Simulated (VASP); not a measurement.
# LaCo2P2: how cutoff and mesh change the moments

How far do the magnetic moments of LaCo2P2 depend on cutoff and mesh? The starting structure is a computed structure from the Materials Project. The reference starts from ferromagnetic moments.

Calculated with VASP 6.6.1; Kohn-Sham DFT with plane waves and PAW; PBEsol.

## Step 1: The structure

It takes space group I4/mmm (No. 139, tetragonal). Conventional cell: a = 3.800 Å, b = 3.800 Å, c = 11.014 Å, α = 90.00°, β = 90.00°, γ = 90.00°. Nearest to La lie 8 P at 3.15 Å and 8 Co at 3.35 Å. Nearest to Co lie 4 P at 2.20 Å and 4 Co at 2.69 Å and 4 La at 3.35 Å. Nearest to P lie 4 Co at 2.20 Å and 4 La at 3.15 Å. Farther neighbours are not listed.

## Step 2: Reference run

Contents of INCAR:

```
SYSTEM = LaCo2P2
PREC = Accurate
ENCUT = 400
EDIFF = 1E-07
NELM = 200
ISMEAR = 1
SIGMA = 0.15
LREAL = .FALSE.
ALGO = Normal
GGA = PS
NBANDS = 31
ISPIN = 2
MAGMOM = 0 2.4 2.4 0 0
LASPH = .TRUE.
LMAXMIX = 6
AMIX = 0.2
BMIX = 1E-04
AMIX_MAG = 0.8
BMIX_MAG = 1E-04
LORBIT = 11
LWAVE = .FALSE.
LCHARG = .FALSE.
KPAR = 8
```

Contents of POSCAR:

```
LaCo2P2
1.0
   -3.8003786470      0.0000000000      0.0000000000
    0.0000000000      3.8003786470      0.0000000000
    1.9001893235     -1.9001893235     -5.5070500327
La Co P
1 2 2
Direct
    0.0000000000      0.0000000000      0.0000000000
    0.2500000000      0.7500000000      0.5000000000
    0.7500000000      0.2500000000      0.5000000000
    0.3503490900      0.3503490900      0.7006981800
    0.6496509100      0.6496509100      0.2993018200
```

Contents of KPOINTS:

```
Automatic mesh
0
Gamma
8 8 8
0 0 0
```

The projector-augmented-wave data sets are La, Co and P (PBE family, release 64).

The run is started by

```console
$ mpirun -np 8 vasp_std
```

Log:

```text
[banner, memory and clock lines left out]
running    8 mpi-ranks, on    1 nodes
 distrk:  each k-point on    1 cores,    8 groups
 distr:  one band on    1 cores,    1 groups

 POSCAR found type information on POSCAR LaCoP
 POSCAR found :  3 types and       5 ions
|                                                                             |
|           W    W    AA    RRRRR   N    N  II  N    N   GGGG   !!!           |
|           W    W   A  A   R    R  NN   N  II  NN   N  G    G  !!!           |
|           W    W  A    A  R    R  N N  N  II  N N  N  G       !!!           |
|           W WW W  AAAAAA  RRRRR   N  N N  II  N  N N  G  GGG   !            |
|           WW  WW  A    A  R   R   N   NN  II  N   NN  G    G                |
|           W    W  A    A  R    R  N    N  II  N    N   GGGG   !!!           |
|                                                                             |
|     For optimal performance we recommend to set                             |
|       NCORE = 2 up to number-of-cores-per-socket                            |
|     NCORE specifies how many cores store one orbital (NPAR=cpu/NCORE).      |
|     This setting can greatly improve the performance of VASP for DFT.       |
|     The default, NCORE=1 might be grossly inefficient on modern             |
|     multi-core architectures or massively parallel machines. Do your        |
|     Unfortunately you need to use the default for GW and RPA                |
|     calculations (for HF NCORE is supported but not extensively tested      |
|     yet).                                                                   |
|                                                                             |

|                                                                             |
|               ----> ADVICE to this user running VASP <----                  |
|                                                                             |
|     You enforced a specific xc type in the INCAR file but a different       |
|     [... a line on the potential file left out ...]
|     I HOPE YOU KNOW WHAT YOU ARE DOING!                                     |
|                                                                             |

 LDA part: xc-table for (Slater+PW92), standard interpolation
 POSCAR, INCAR and KPOINTS ok, starting setup
 FFT: planning ... GRIDC
 FFT: planning ... GRID_SOFT
 FFT: planning ... GRID
 WAVECAR not read
 entering main loop
       N       E                     dE             d eps       ncg     rms          rms(c)
DAV:   1     0.258986512534E+03    0.25899E+03   -0.12485E+04  7804   0.141E+03
DAV:   2    -0.324947519644E+01   -0.26224E+03   -0.23802E+03  7524   0.277E+02
DAV:   3    -0.391665460841E+02   -0.35917E+02   -0.33388E+02  8925   0.116E+02
DAV:   4    -0.421445047759E+02   -0.29780E+01   -0.29186E+01 13120   0.325E+01
DAV:   5    -0.422625393744E+02   -0.11803E+00   -0.11768E+00 11139   0.617E+00    0.268E+01
DAV:   6    -0.468269452645E+02   -0.45644E+01   -0.11073E+02 12712   0.114E+02    0.300E+01
DAV:   7    -0.377404568595E+02    0.90865E+01   -0.28210E+01 11123   0.654E+01    0.102E+01
DAV:   8    -0.378521001651E+02   -0.11164E+00   -0.10052E+01 12898   0.186E+01    0.747E+00
DAV:   9    -0.377869655113E+02    0.65135E-01   -0.18758E+00 12192   0.109E+01    0.227E+00
DAV:  10    -0.377287979498E+02    0.58168E-01   -0.25566E-01 12835   0.417E+00    0.145E+00
DAV:  11    -0.377186568415E+02    0.10141E-01   -0.38683E-02 12193   0.123E+00    0.797E-01
DAV:  12    -0.377181628059E+02    0.49404E-03   -0.86225E-03 12745   0.662E-01    0.375E-01
DAV:  13    -0.377188183788E+02   -0.65557E-03   -0.25946E-03 12216   0.383E-01    0.190E-01
DAV:  14    -0.377190174784E+02   -0.19910E-03   -0.95212E-04 12413   0.227E-01    0.925E-02
DAV:  15    -0.377191015874E+02   -0.84109E-04   -0.21519E-04 13523   0.680E-02    0.657E-02
DAV:  16    -0.377191793090E+02   -0.77722E-04   -0.14927E-04 11823   0.772E-02    0.316E-02
DAV:  17    -0.377191850772E+02   -0.57682E-05   -0.37022E-05 14245   0.382E-02    0.202E-02
DAV:  18    -0.377191953009E+02   -0.10224E-04   -0.41641E-05 11701   0.361E-02    0.136E-02
DAV:  19    -0.377191955166E+02   -0.21568E-06   -0.74484E-06 12627   0.196E-02    0.696E-03
DAV:  20    -0.377191963705E+02   -0.85389E-06   -0.70074E-06 12013   0.137E-02    0.374E-03
DAV:  21    -0.377191964880E+02   -0.11754E-06   -0.17605E-06 13003   0.695E-03    0.165E-03
DAV:  22    -0.377191964563E+02    0.31726E-07   -0.10879E-07  6289   0.194E-03
   1 F= -.37719196E+02 E0= -.37719132E+02  d E =-.193231E-03  mag=     0.9601
```

Wall time 47 s (8 MPI ranks of AMD EPYC 9R45, shared host); peak memory 2.7 GiB.

The logs omit lines about the potential files and the build; timing stands in the text.

OUTCAR, selected parts (step 2):

```text
ion  position               nearest neighbor table
   1  0.000  0.000  0.000-   5 3.15   5 3.15   5 3.15   4 3.15   5 3.15   4 3.15   4 3.15   4 3.15
                             3 3.35   2 3.35   3 3.35   2 3.35   3 3.35   3 3.35   2 3.35   2 3.35
   2  0.250  0.750  0.500-   4 2.20   4 2.20   5 2.20   5 2.20   3 2.69   3 2.69   3 2.69   3 2.69
                             1 3.35   1 3.35   1 3.35   1 3.35
   3  0.750  0.250  0.500-   4 2.20   4 2.20   5 2.20   5 2.20   2 2.69   2 2.69   2 2.69   2 2.69
                             1 3.35   1 3.35   1 3.35   1 3.35
   4  0.350  0.350  0.701-   2 2.20   3 2.20   2 2.20   3 2.20   1 3.15   1 3.15   1 3.15   1 3.15

  LATTYP: Found a body centered tetragonal cell.
 ALAT       =     3.8003786470
 C/A-ratio  =     2.8981586017

 Subroutine GETGRP returns: Found 16 space group operations
 (whereof 16 operations were pure point group operations)

The static configuration has the point symmetry D_4h.

 Found     59 irreducible k-points:

   k-points           NKPTS =     59   k-points in BZ     NKDIM =     59   number of bands    NBANDS=     31

   dimension x,y,z NGX =    28 NGY =   28 NGZ =   40
   dimension x,y,z NGXF=    56 NGYF=   56 NGZF=   80

   ENCUT  =  400.0 eV  29.40 Ry    5.42 a.u.   6.20  6.20  9.99*2*pi/ulx,y,z

   NELECT =      39.0000    total number of electrons

 k-points in reciprocal lattice and weights: Automatic mesh
   0.00000000  0.00000000  0.00000000       0.002
   0.12500000  0.00000000 -0.00000000       0.016
   0.25000000  0.00000000 -0.00000000       0.016
   0.37500000  0.00000000 -0.00000000       0.016
   0.50000000  0.00000000 -0.00000000       0.008
   0.12500000  0.12500000 -0.00000000       0.016
   0.25000000  0.12500000  0.00000000       0.031
   0.37500000  0.12500000 -0.00000000       0.031
   0.50000000  0.12500000  0.00000000       0.031
[...]
0.12500000  0.12500000  0.37500000       0.008
   0.00000000  0.00000000  0.50000000       0.002

 average (electrostatic) potential at core
       1 -93.6944       2 -78.4238       3 -78.4238       4 -78.7568       5 -78.7568

 E-fermi :   9.9743

 spin component 1
 k-point     1 :       0.0000    0.0000    0.0000
  band No.  band energies     occupation
    ...
     16       8.6431      1.00000
     17       8.8609      1.00000
     18       8.8609      1.00000
     19       9.1843      1.00000
     20       9.2398      1.00000
     21      11.5164     -0.00000
     22      11.5164     -0.00000
     23      11.9809     -0.00000
     24      12.1361     -0.00000
     25      12.4558     -0.00000
    ...

 k-point     2 :       0.1250    0.0000   -0.0000
  band No.  band energies     occupation
    ...
     16       8.5613      1.00000
     17       8.6763      1.00000
     18       8.7548      1.00000
     19       9.3562      1.00000
     20       9.3886      1.00000
     21      11.2845     -0.00000
     22      11.3507     -0.00000
     23      12.1048     -0.00000
     24      12.1605     -0.00000
     25      12.4452     -0.00000
    ...

 k-point     3 :       0.2500    0.0000   -0.0000
  band No.  band energies     occupation
    ...
     16       8.3389      1.00000
     17       8.3447      1.00000
     18       8.5969      1.00000
     19       9.3919      1.00000
     20       9.7772      1.03437
     21      10.8427     -0.00000
     22      11.5214     -0.00000
     23      11.9673     -0.00000
     24      12.2129     -0.00000
     25      12.4251     -0.00000
    ...

 k-point     4 :       0.3750    0.0000   -0.0000
  band No.  band energies     occupation
    ...
     15       7.9224      1.00000
     16       7.9720      1.00000
     17       8.2202      1.00000
     18       8.4649      1.00000
     19       9.5863      1.00078
     20      10.0211      0.24967
     21      10.7851     -0.00000
     22      11.2054     -0.00000
     23      12.0157     -0.00000
     24      12.2968     -0.00000
    ...

 k-point     5 :       0.5000    0.0000   -0.0000
  band No.  band energies     occupation
    ...
     14       7.5302      1.00000
     15       7.7223      1.00000
     16       7.8275      1.00000
     17       8.2029      1.00000
     18       8.3165      1.00000
     19       9.9899      0.41265
     20      10.1490     -0.03485
     21      10.4389     -0.00005
     22      11.0253     -0.00000
     23      12.1895     -0.00000
    ...

 k-point     6 :       0.1250    0.1250   -0.0000
  band No.  band energies     occupation
    ...
     16       8.5013      1.00000
     17       8.5832      1.00000
     18       8.7271      1.00000
     19       9.4301      1.00000
     20       9.5533      1.00026
     21      10.7243     -0.00000
     22      11.6843     -0.00000
     23      12.0379     -0.00000
     24      12.2247     -0.00000
     25      12.3703     -0.00000
    ...

  Total       -2.2273162     -2.2273162     -1.2386402      0.0000000      0.0000000      0.0000000
  in kB      -44.8662419    -44.8662419    -24.9507156      0.0000000      0.0000000      0.0000000
  external PRESSURE =     -38.2277331 kB  Pullay stress =       0.0000000 kB

  energy-cutoff  :      400.00
  volume of cell :       79.54
      direct lattice vectors                 reciprocal lattice vectors
    -3.800378647  0.000000000  0.000000000    -0.263131675  0.000000000 -0.090792711
     0.000000000  3.800378647  0.000000000     0.000000000  0.263131675 -0.090792711
     1.900189324 -1.900189324 -5.507050033     0.000000000  0.000000000 -0.181585421

 POSITION                                       TOTAL-FORCE (eV/Angst)
 -----------------------------------------------------------------------------------
      0.00000      0.00000      0.00000         0.000000      0.000000      0.000000
      0.00000      1.90019     -2.75353        -0.000000     -0.000000      0.000000
     -1.90019      0.00000     -2.75353         0.000000      0.000000      0.000000
      0.00000      0.00000     -3.85878        -0.000000      0.000000     -0.328453
     -1.90019      1.90019     -1.64827         0.000000     -0.000000      0.328453
 -----------------------------------------------------------------------------------
    total drift:                               -0.000000      0.000000     -0.000000

  FREE ENERGIE OF THE ION-ELECTRON SYSTEM (eV)
  ---------------------------------------------------
  free  energy   TOTEN  =       -37.7191964563 eV

  energy  without entropy=      -37.7190032252  energy(sigma->0) =      -37.71913205

 total charge
# of ion       s       p       d       f       tot
--------------------------------------------------
    1        2.022   5.629   0.746   0.163   8.560
    2        0.461   0.607   7.505   0.000   8.574
    3        0.461   0.607   7.505   0.000   8.574
    4        1.021   1.464   0.000   0.000   2.485
    5        1.021   1.464   0.000   0.000   2.485
--------------------------------------------------
tot          4.987   9.773  15.755   0.163  30.677

 magnetization (x)
# of ion       s       p       d       f       tot
--------------------------------------------------
    1       -0.001   0.001   0.005  -0.003   0.001
    2        0.007  -0.002   0.474   0.000   0.479
    3        0.007  -0.002   0.474   0.000   0.479
    4        0.001   0.006   0.000   0.000   0.007
    5        0.001   0.006   0.000   0.000   0.007
--------------------------------------------------
tot          0.016   0.008   0.952  -0.003   0.973

[... 6 further parts left out ...]
```

The PAW data sets were made with PBE, which is usual practice but a small mismatch for other functionals. At this level the cell is under a tension of 3.8 GPa, so at these settings it is away from equilibrium.

Reference: the moments inside the Co spheres have a mean size of 0.48 μB, and the cell carries 0.96 μB, with no gap.

## Step 3: Run with a 5×5×5 mesh

Against step 2 the input has a 5×5×5 mesh.

INCAR is that of step 2.

POSCAR is that of step 2.

Contents of KPOINTS:

```
Automatic mesh
0
Gamma
5 5 5
0 0 0
```

The run is started by

```console
$ mpirun -np 8 vasp_std
```

Log:

```text
[banner, memory and clock lines left out]
running    8 mpi-ranks, on    1 nodes
[...]
[... a notice as in an earlier step ...]

 [... a notice as in an earlier step ...]

 LDA part: xc-table for (Slater+PW92), standard interpolation
 POSCAR, INCAR and KPOINTS ok, starting setup
[...]
entering main loop
       N       E                     dE             d eps       ncg     rms          rms(c)
DAV:   1     0.258938454329E+03    0.25894E+03   -0.12390E+04  2360   0.140E+03
DAV:   2    -0.344509763484E+01   -0.26238E+03   -0.23840E+03  2280   0.275E+02
DAV:   3    -0.393559062490E+02   -0.35911E+02   -0.33418E+02  2680   0.116E+02
DAV:   4    -0.421765241121E+02   -0.28206E+01   -0.27706E+01  4048   0.318E+01
[...]
DAV:  20    -0.377091825365E+02   -0.52379E-06   -0.48223E-06  4094   0.132E-02    0.391E-03
DAV:  21    -0.377091827799E+02   -0.24347E-06   -0.14854E-06  3826   0.524E-03    0.191E-03
DAV:  22    -0.377091828117E+02   -0.31739E-07   -0.22978E-07  2301   0.243E-03
   1 F= -.37709183E+02 E0= -.37710662E+02  d E =0.443747E-02  mag=     1.2056
```

It took 25 s on 8 MPI ranks; peak memory 2 GiB.

Parts of OUTCAR (step 3):

```text
  Total       -1.9745175     -1.9745175     -1.3987506      0.0000000      0.0000000      0.0000000
  in kB      -39.7739574    -39.7739574    -28.1759200      0.0000000      0.0000000      0.0000000
  external PRESSURE =     -35.9079449 kB  Pullay stress =       0.0000000 kB

 POSITION                                       TOTAL-FORCE (eV/Angst)
 -----------------------------------------------------------------------------------
      0.00000      0.00000      0.00000        -0.000000     -0.000000      0.000000
      0.00000      1.90019     -2.75353        -0.000000      0.000000      0.000000
     -1.90019      0.00000     -2.75353         0.000000     -0.000000      0.000000
      0.00000      0.00000     -3.85878        -0.000000     -0.000000     -0.231520
     -1.90019      1.90019     -1.64827        -0.000000     -0.000000      0.231520
 -----------------------------------------------------------------------------------
    total drift:                               -0.000000      0.000000     -0.000000

  FREE ENERGIE OF THE ION-ELECTRON SYSTEM (eV)
  ---------------------------------------------------
  free  energy   TOTEN  =       -37.7091828117 eV

  energy  without entropy=      -37.7136202857  energy(sigma->0) =      -37.71066197

 magnetization (x)
# of ion       s       p       d       f       tot
--------------------------------------------------
    1       -0.000   0.001   0.019   0.004   0.023
    2        0.010  -0.000   0.550   0.000   0.559
    3        0.010  -0.000   0.550   0.000   0.559
    4        0.003   0.014   0.000   0.000   0.017
    5        0.003   0.014   0.000   0.000   0.017
--------------------------------------------------
tot          0.026   0.028   1.119   0.004   1.176

[... 1 part as in an earlier step ...]

[... 2 further parts left out ...]
[key lines of the parts left out:]
E-fermi :   9.9612
```

A 5×5×5 mesh: the moments inside the Co spheres have a mean size of 0.56 μB, and the cell carries 1.21 μB, with no gap.

## Step 4: Run with a 12×12×12 mesh

Against step 2 the input has a 12×12×12 mesh.

INCAR is that of step 3.

POSCAR is that of step 3.

Contents of KPOINTS:

```
Automatic mesh
0
Gamma
12 12 12
0 0 0
```

The run is started by

```console
$ mpirun -np 8 vasp_std
```

Log:

```text
[... set-up lines as in an earlier step ...]
 entering main loop
       N       E                     dE             d eps       ncg     rms          rms(c)
DAV:   1     0.258586234147E+03    0.25859E+03   -0.12458E+04 21460   0.141E+03
DAV:   2    -0.330889449200E+01   -0.26190E+03   -0.23786E+03 20970   0.276E+02
DAV:   3    -0.391889207029E+02   -0.35880E+02   -0.33327E+02 24661   0.116E+02
DAV:   4    -0.421460217702E+02   -0.29571E+01   -0.28942E+01 36251   0.326E+01
[...]
DAV:  20    -0.377177336670E+02   -0.49779E-06   -0.66871E-06 33549   0.140E-02    0.384E-03
DAV:  21    -0.377177338337E+02   -0.16667E-06   -0.14499E-06 36101   0.732E-03    0.153E-03
DAV:  22    -0.377177338097E+02    0.23976E-07   -0.17572E-07 19185   0.232E-03
   1 F= -.37717734E+02 E0= -.37718194E+02  d E =0.137956E-02  mag=     1.0094
```

It took 1.8 min on 8 MPI ranks; peak memory 4.5 GiB; 14 min of CPU time.

(Part 1 of 2 ends here.)

[Lines on the potential files, build, host, timing and source positions are cut from VASP's logs without a mark.]

[Logs are printed without paths, hosts, clocks, repeated set-up lines and the standing remarks that a program may print on its own settings, such as how far it seeks lower states.]

[Hosts, paths, dates, database ids (printed as entryN), source tags and the programs' standing remarks are cut or masked in the printed files.]
